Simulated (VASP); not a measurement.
# BaOsO3 (Pm-3m) in VASP: a series of runs

The runs below take BaOsO3 through single point, relaxation of cell and atoms, with PBEsol+D3(BJ), BLYP+D3(BJ), LDA.

Everything below comes from runs of VASP 6.6.1. Logs are shortened: lines on timing, memory, paths and dates and some standing lists are left out, and cuts for length are marked.

## 1. The cell of the first run

It takes space group Pm-3m (No. 221, cubic). The conventional cell has a = 3.963 Å, b = 3.963 Å, c = 3.963 Å, α = 90.00°, β = 90.00°, γ = 90.00°. Ba (site symmetry m-3m) has 12 O at 2.80 Å and 8 Os at 3.43 Å within 3.7 Å. Os (site symmetry m-3m) has 6 O at 1.98 Å within 2.6 Å. O (site symmetry 4/mmm) has 2 Os at 1.98 Å within 2.6 Å.

## 2. Single point, PBEsol+D3(BJ)

The input, INCAR:

```
  ALGO = Normal
  EDIFF = 1E-6
  ENCUT = 600
  GGA = PS
  GGA_COMPAT = F
  ISIF = 2
  ISMEAR = 0
  IVDW = 12
  LASPH = T
  LCHARG = F
  LREAL = F
  LWAVE = F
  NBANDS = 26
  NELM = 120
  PREC = Accurate
  SIGMA = 0.1
```

The input, KPOINTS:

```
k-points
0
Gamma
  6 6 6
```

The input, POSCAR:

```
BaOsO3
1.0
    3.9629203757      0.0000000000      0.0000000000
    0.0000000000      3.9629203757      0.0000000000
    0.0000000000      0.0000000000      3.9629203757
Ba Os O
1 1 3
Direct
    0.0000000000      0.0000000000      0.0000000000
    0.5000000000      0.5000000000      0.5000000000
    0.0000000000      0.5000000000      0.5000000000
    0.5000000000      0.0000000000      0.5000000000
    0.5000000000      0.5000000000      0.0000000000
```

Potentials or basis: VASP PAW PBE potentials, release 64 (Ba_sv, Os, O).

Run with:

```sh
$ cat potpaw_PBE.64/Ba_sv/POTCAR potpaw_PBE.64/Os/POTCAR potpaw_PBE.64/O/POTCAR > POTCAR
$ mpirun -np 1 vasp_std > vasp.out
```

OUTCAR:

```text
EDIFF = 1E-6
   ENCUT = 600
   GGA = PS
   ISIF = 2
   ISMEAR = 0
   IVDW = 12
   LASPH = T
   LREAL = F
   NELM = 120
   PREC = Accurate
 IVDW          = 12

 ion  position               nearest neighbor table
   1  0.000  0.000  0.000-   3 2.80   4 2.80   5 2.80   3 2.80   4 2.80   3 2.80   5 2.80   3 2.80
                             4 2.80   5 2.80   4 2.80   5 2.80   2 3.43   2 3.43   2 3.43   2 3.43
   2  0.500  0.500  0.500-   3 1.98   4 1.98   5 1.98   5 1.98   4 1.98   3 1.98   1 3.43   1 3.43
                             1 3.43   1 3.43   1 3.43   1 3.43   1 3.43   1 3.43
   3  0.000  0.500  0.500-   2 1.98   2 1.98   1 2.80   1 2.80   1 2.80   1 2.80
   4  0.500  0.000  0.500-   2 1.98   2 1.98   1 2.80   1 2.80   1 2.80   1 2.80
   5  0.500  0.500  0.000-   2 1.98   2 1.98   1 2.80   1 2.80   1 2.80   1 2.80

  LATTYP: Found a simple cubic cell.
 ALAT       =     3.9629203757

  Lattice vectors:

 A1 = (   3.9629203757,   0.0000000000,   0.0000000000)
 A2 = (   0.0000000000,   3.9629203757,   0.0000000000)
 A3 = (   0.0000000000,   0.0000000000,   3.9629203757)

Analysis of symmetry for initial positions (statically):
=====================================================================
 Subroutine PRICEL returns:
 Original cell was already a primitive cell.

 Routine SETGRP: Setting up the symmetry group for a
 simple cubic supercell.

 Subroutine GETGRP returns: Found 48 space group operations
 (whereof 48 operations were pure point group operations)
 out of a pool of 48 trial point group operations.

The static configuration has the point symmetry O_h .

Analysis of symmetry for dynamics (positions and initial velocities):
=====================================================================
 Subroutine PRICEL returns:
 Original cell was already a primitive cell.

 Routine SETGRP: Setting up the symmetry group for a
 simple cubic supercell.

 Subroutine GETGRP returns: Found 48 space group operations
 (whereof 48 operations were pure point group operations)
 out of a pool of 48 trial point group operations.

The dynamic configuration has the point symmetry O_h .

 Subroutine INISYM returns: Found 48 space group operations
 (whereof 48 operations are pure point group operations),
 and found     1 'primitive' translations

----------------------------------------------------------------------------------------

                                     Primitive cell

  volume of cell :      62.2366

  direct lattice vectors                    reciprocal lattice vectors
     3.962920376  0.000000000  0.000000000     0.252339160  0.000000000  0.000000000
     0.000000000  3.962920376  0.000000000     0.000000000  0.252339160  0.000000000
     0.000000000  0.000000000  3.962920376     0.000000000  0.000000000  0.252339160

  length of vectors
     3.962920376  3.962920376  3.962920376     0.252339160  0.252339160  0.252339160

  position of ions in fractional coordinates (direct lattice)
     0.000000000  0.000000000  0.000000000
     0.500000000  0.500000000  0.500000000
     0.000000000  0.500000000  0.500000000
     0.500000000  0.000000000  0.500000000
     0.500000000  0.500000000  0.000000000

  ion indices of the primitive-cell ions
   primitive index   ion index
                 1           1
                 2           2
                 3           3
                 4           4
                 5           5

----------------------------------------------------------------------------------------

 KPOINTS: k-points

Automatic generation of k-mesh.
 Grid dimensions read from file:
 generate k-points for:    6    6    6

 Generating k-lattice:

  Cartesian coordinates                     Fractional coordinates (reciprocal lattice)
     0.042056527  0.000000000  0.000000000     0.166666667  0.000000000  0.000000000
     0.000000000  0.042056527  0.000000000     0.000000000  0.166666667  0.000000000
     0.000000000  0.000000000  0.042056527     0.000000000  0.000000000  0.166666667

  Length of vectors
     0.042056527  0.042056527  0.042056527

  Shift w.r.t. Gamma in fractional coordinates (k-lattice)
     0.000000000  0.000000000  0.000000000

 Subroutine IBZKPT returns following result:
 ===========================================

 Found     20 irreducible k-points:

 Following reciprocal coordinates:
            Coordinates               Weight
  0.000000  0.000000  0.000000      1.000000
  0.166667  0.000000  0.000000      6.000000
  0.333333  0.000000  0.000000      6.000000
  0.500000  0.000000  0.000000      3.000000
  0.166667  0.166667  0.000000     12.000000
  0.333333  0.166667  0.000000     24.000000
[... 12 lines left out ...]
  0.500000  0.500000  0.333333      6.000000
  0.500000  0.500000  0.500000      1.000000
   k-points           NKPTS =     20   k-points in BZ     NKDIM =     20   number of bands    NBANDS=     26
   number of dos      NEDOS =    301   number of ions     NIONS =      5
   total plane-waves  NPLWV =  32768
   dimension x,y,z NGX =    32 NGY =   32 NGZ =   32
   dimension x,y,z NGXF=    64 NGYF=   64 NGZF=   64
   ions per type =               1   1   3
   NGX,Y,Z   is equivalent  to a cutoff of  13.42, 13.42, 13.42 a.u.
   NGXF,Y,Z  is equivalent  to a cutoff of  26.85, 26.85, 26.85 a.u.
 SYSTEM =  unknown system
   PREC   = accura    normal or accurate (medium, high low for compatibility)
   ISTART =      0    job   : 0-new  1-cont  2-samecut
   ICHARG =      2    charge: 1-file 2-atom 10-const
   ISPIN  =      1    spin polarized calculation?
   LNONCOLLINEAR =      F non collinear calculations
   LSORBIT =      F    spin-orbit coupling
   LASPH  =      T    aspherical Exc in radial PAW
   ENCUT  =  600.0 eV  44.10 Ry    6.64 a.u.   7.91  7.91  7.91*2*pi/ulx,y,z
   NELM   =    120;   NELMIN=  2; NELMDL= -5     # of ELM steps
   EDIFF  = 0.1E-05   stopping-criterion for ELM
   LREAL  =      F    real-space projection
   EDIFFG = 0.1E-04   stopping-criterion for IOM
   NSW    =      0    number of steps for IOM
   IBRION =     -1    ionic relax: 0-MD 1-quasi-New 2-CG
   NFREE  =      0    steps in history (QN), initial steepest desc. (CG)
   ISIF   =      2    stress and relaxation
   ISYM   =      2    0-nonsym 1-usesym 2-fastsym
   POTIM  = 0.5000    time-step for ionic-motion
   TEBEG  =    0.0;   TEEND  =   0.0 temperature during run
   PSTRESS=    0.0 pullay stress
   NELECT =      36.0000    total number of electrons
   NUPDOWN=      -1.0000    fix difference up-down
   EMIN   =  10.00;   EMAX   =-10.00  energy-range for DOS
   EFERMI =   0.00;   METHOD = LEGACY
   ISMEAR =     0;   SIGMA  =   0.10  broadening in eV -4-tet -1-fermi 0-gaus
   EFERMI_NEDOS =   21; number of points for ismear=-14 and -15
   IALGO  =     38    algorithm
   IMIX   =      4    mixing-type and parameters
     AMIX     =   0.40;   BMIX     =  1.00
     AMIX_MAG =   1.60;   BMIX_MAG =  1.00
  volume/ion in A,a.u.               =      12.45        84.00
  Fermi-wavevector in a.u.,A,eV,Ry     =   1.364040  2.577661 25.315055  1.860604
  Thomas-Fermi vector in A             =   2.490390
   LORBIT       =      0    0 simple, 1 ext, 2 COOP (PROOUT), +10 PAW based schemes
   GGA     = PS    functional components
   LHFCALC =     F    Hartree Fock is set to
   AEXX    =    0.0000 exact exchange contribution
   IVDW    =    12    specifies the selected vdW correction
   LEPSILON=     F    determine dielectric tensor
   LRPA    =     F    only Hartree local field effects (RPA)
 non-spin polarized calculation
 Gauss-broadening in eV      SIGMA  =   0.10
  energy-cutoff  :      600.00
  volume of cell :       62.24
 maximum number of plane-waves:      2103
 NGX is ok and might be reduce to    32
   NGX = 15   NGY = 15   NGZ = 15

 number of electron      35.9999987 magnetization

 Free energy of the ion-electron system (eV)
  ---------------------------------------------------
  ext. energy  EPLUGINS =         0.00000000
  ---------------------------------------------------
  free energy    TOTEN  =       -38.48158298 eV

  energy without entropy =      -38.45796780  energy(sigma->0) =      -38.46977539

 E-fermi :   6.1962     XC(G=0): -12.0091

 val. band max:        6.1792056370   @ k =   0.5000   0.0000   0.0000
 cond. band min:       6.2084817943   @ k =   0.5000   0.1667   0.0000
 fundamental gap:      0.0292761573
 Fermi energy:         6.1961583940

 k-point     1 :       0.0000    0.0000    0.0000
  band No.  band energies     occupation
      1     -21.0971      2.00000
      2     -14.1523      2.00000
      3     -13.4545      2.00000
      4     -13.4545      2.00000
      5      -6.3032      2.00000
      6      -6.3032      2.00000
[... 18 lines left out ...]
     25      12.4795      0.00000
     26      12.4795      0.00000

 k-point     2 :       0.1667    0.0000    0.0000
  band No.  band energies     occupation
      1     -21.0586      2.00000
      2     -14.1722      2.00000
      3     -13.4451      2.00000
      4     -13.3757      2.00000
      5      -6.2606      2.00000
      6      -6.2606      2.00000
[... 18 lines left out ...]
     25      12.2936      0.00000
     26      12.7390      0.00000

 k-point     3 :       0.3333    0.0000    0.0000
  band No.  band energies     occupation
      1     -20.9789      2.00000
      2     -14.3168      2.00000
      3     -13.4263      2.00000
      4     -13.0688      2.00000
      5      -6.1721      2.00000
      6      -6.1721      2.00000
[... 456 lines left out ...]
 k-point    19 :       0.5000    0.5000    0.3333
  band No.  band energies     occupation
      1     -20.7771      2.00000
      2     -13.1910      2.00000
      3     -12.9954      2.00000
      4     -12.9954      2.00000
      5      -7.0052      2.00000
      6      -7.0052      2.00000
[... 18 lines left out ...]
     25      13.2379      0.00000
     26      14.2770      0.00000

 k-point    20 :       0.5000    0.5000    0.5000
  band No.  band energies     occupation
      1     -20.7567      2.00000
      2     -12.9481      2.00000
      3     -12.9481      2.00000
      4     -12.9481      2.00000
      5      -7.2055      2.00000
      6      -7.2055      2.00000
[... 18 lines left out ...]
     25      14.1156      0.00000
     26      14.1156      0.00000

------------------------ aborting loop because EDIFF is reached ----------------------------------------

 Edisp (eV)   -1.31748

 E8    (eV) :    -0.9159

  FORCE on cell =-STRESS in cart. coord.  units (eV):
  Direction    XX          YY          ZZ          XY          YZ          ZX
  --------------------------------------------------------------------------------------
  -------------------------------------------------------------------------------------
  Total       1.51316     1.51316     1.51316    -0.00000    -0.00000    -0.00000
  in kB      38.95375    38.95375    38.95375    -0.00000    -0.00000    -0.00000
  external pressure =       38.95 kB  Pullay stress =        0.00 kB

 VOLUME and BASIS-vectors are now :
 -----------------------------------------------------------------------------
  energy-cutoff  :      600.00
  volume of cell :       62.24
      direct lattice vectors                 reciprocal lattice vectors
     3.962920376  0.000000000  0.000000000     0.252339160  0.000000000  0.000000000
     0.000000000  3.962920376  0.000000000     0.000000000  0.252339160  0.000000000
     0.000000000  0.000000000  3.962920376     0.000000000  0.000000000  0.252339160

 POSITION                                       TOTAL-FORCE (eV/Angst)
 -----------------------------------------------------------------------------------
      0.00000      0.00000      0.00000         0.000000      0.000000      0.000000
      1.98146      1.98146      1.98146         0.000000      0.000000      0.000000
      0.00000      1.98146      1.98146         0.000000      0.000000      0.000000
      1.98146      0.00000      1.98146         0.000000      0.000000      0.000000
      1.98146      1.98146      0.00000         0.000000      0.000000      0.000000
 -----------------------------------------------------------------------------------
    total drift:                                0.000000     -0.000000     -0.000000

  FREE ENERGIE OF THE ION-ELECTRON SYSTEM (eV)
  ---------------------------------------------------
  free  energy   TOTEN  =       -39.7990652745 eV

  energy  without entropy=      -39.7754500994  energy(sigma->0) =      -39.78725769
```

It took 26 s on 1 thread of Intel Xeon 8481C, shared host; peak memory 0.21 GiB.

Results:

- Free energy: -39.7991 eV
- Pressure: 3.9 GPa
- Band gap on the k mesh: zero (bands 18 and 19 overlap by 4.21 eV)
- Dispersion energy per atom: -0.263 eV

Levels at points of the mesh, in eV from the Fermi level:
| k point | band 15 | band 16 | band 17 | band 18 | band 19 | band 20 | band 21 | band 22 |
| --- | --- | --- | --- | --- | --- | --- | --- | --- |
| (0.00, 0.00, 0.00) | -3.24 | -3.24 | -3.15 | -3.15 | -3.15 | 0.41 | 0.41 | 2.32 |
| (0.50, 0.00, 0.00) | -3.95 | -3.95 | -3.00 | -0.02 | -0.02 | 0.42 | 3.00 | 4.45 |
| (0.50, 0.50, 0.00) | -3.78 | -3.00 | -0.04 | -0.04 | 0.60 | 1.52 | 5.23 | 5.70 |
| (0.50, 0.50, 0.50) | -2.91 | -2.91 | 1.06 | 1.06 | 1.06 | 3.95 | 3.95 | 3.95 |

Caveat: the cell stands under pressure; the PAW data sets were made with another functional, which shifts forces and pressure a little; spin-orbit coupling is left out, which moves the levels of the heavy elements.

(Continued in part 2 of 2.)

The gap in the log of VASP goes by the Fermi energy; the results here count the filled bands.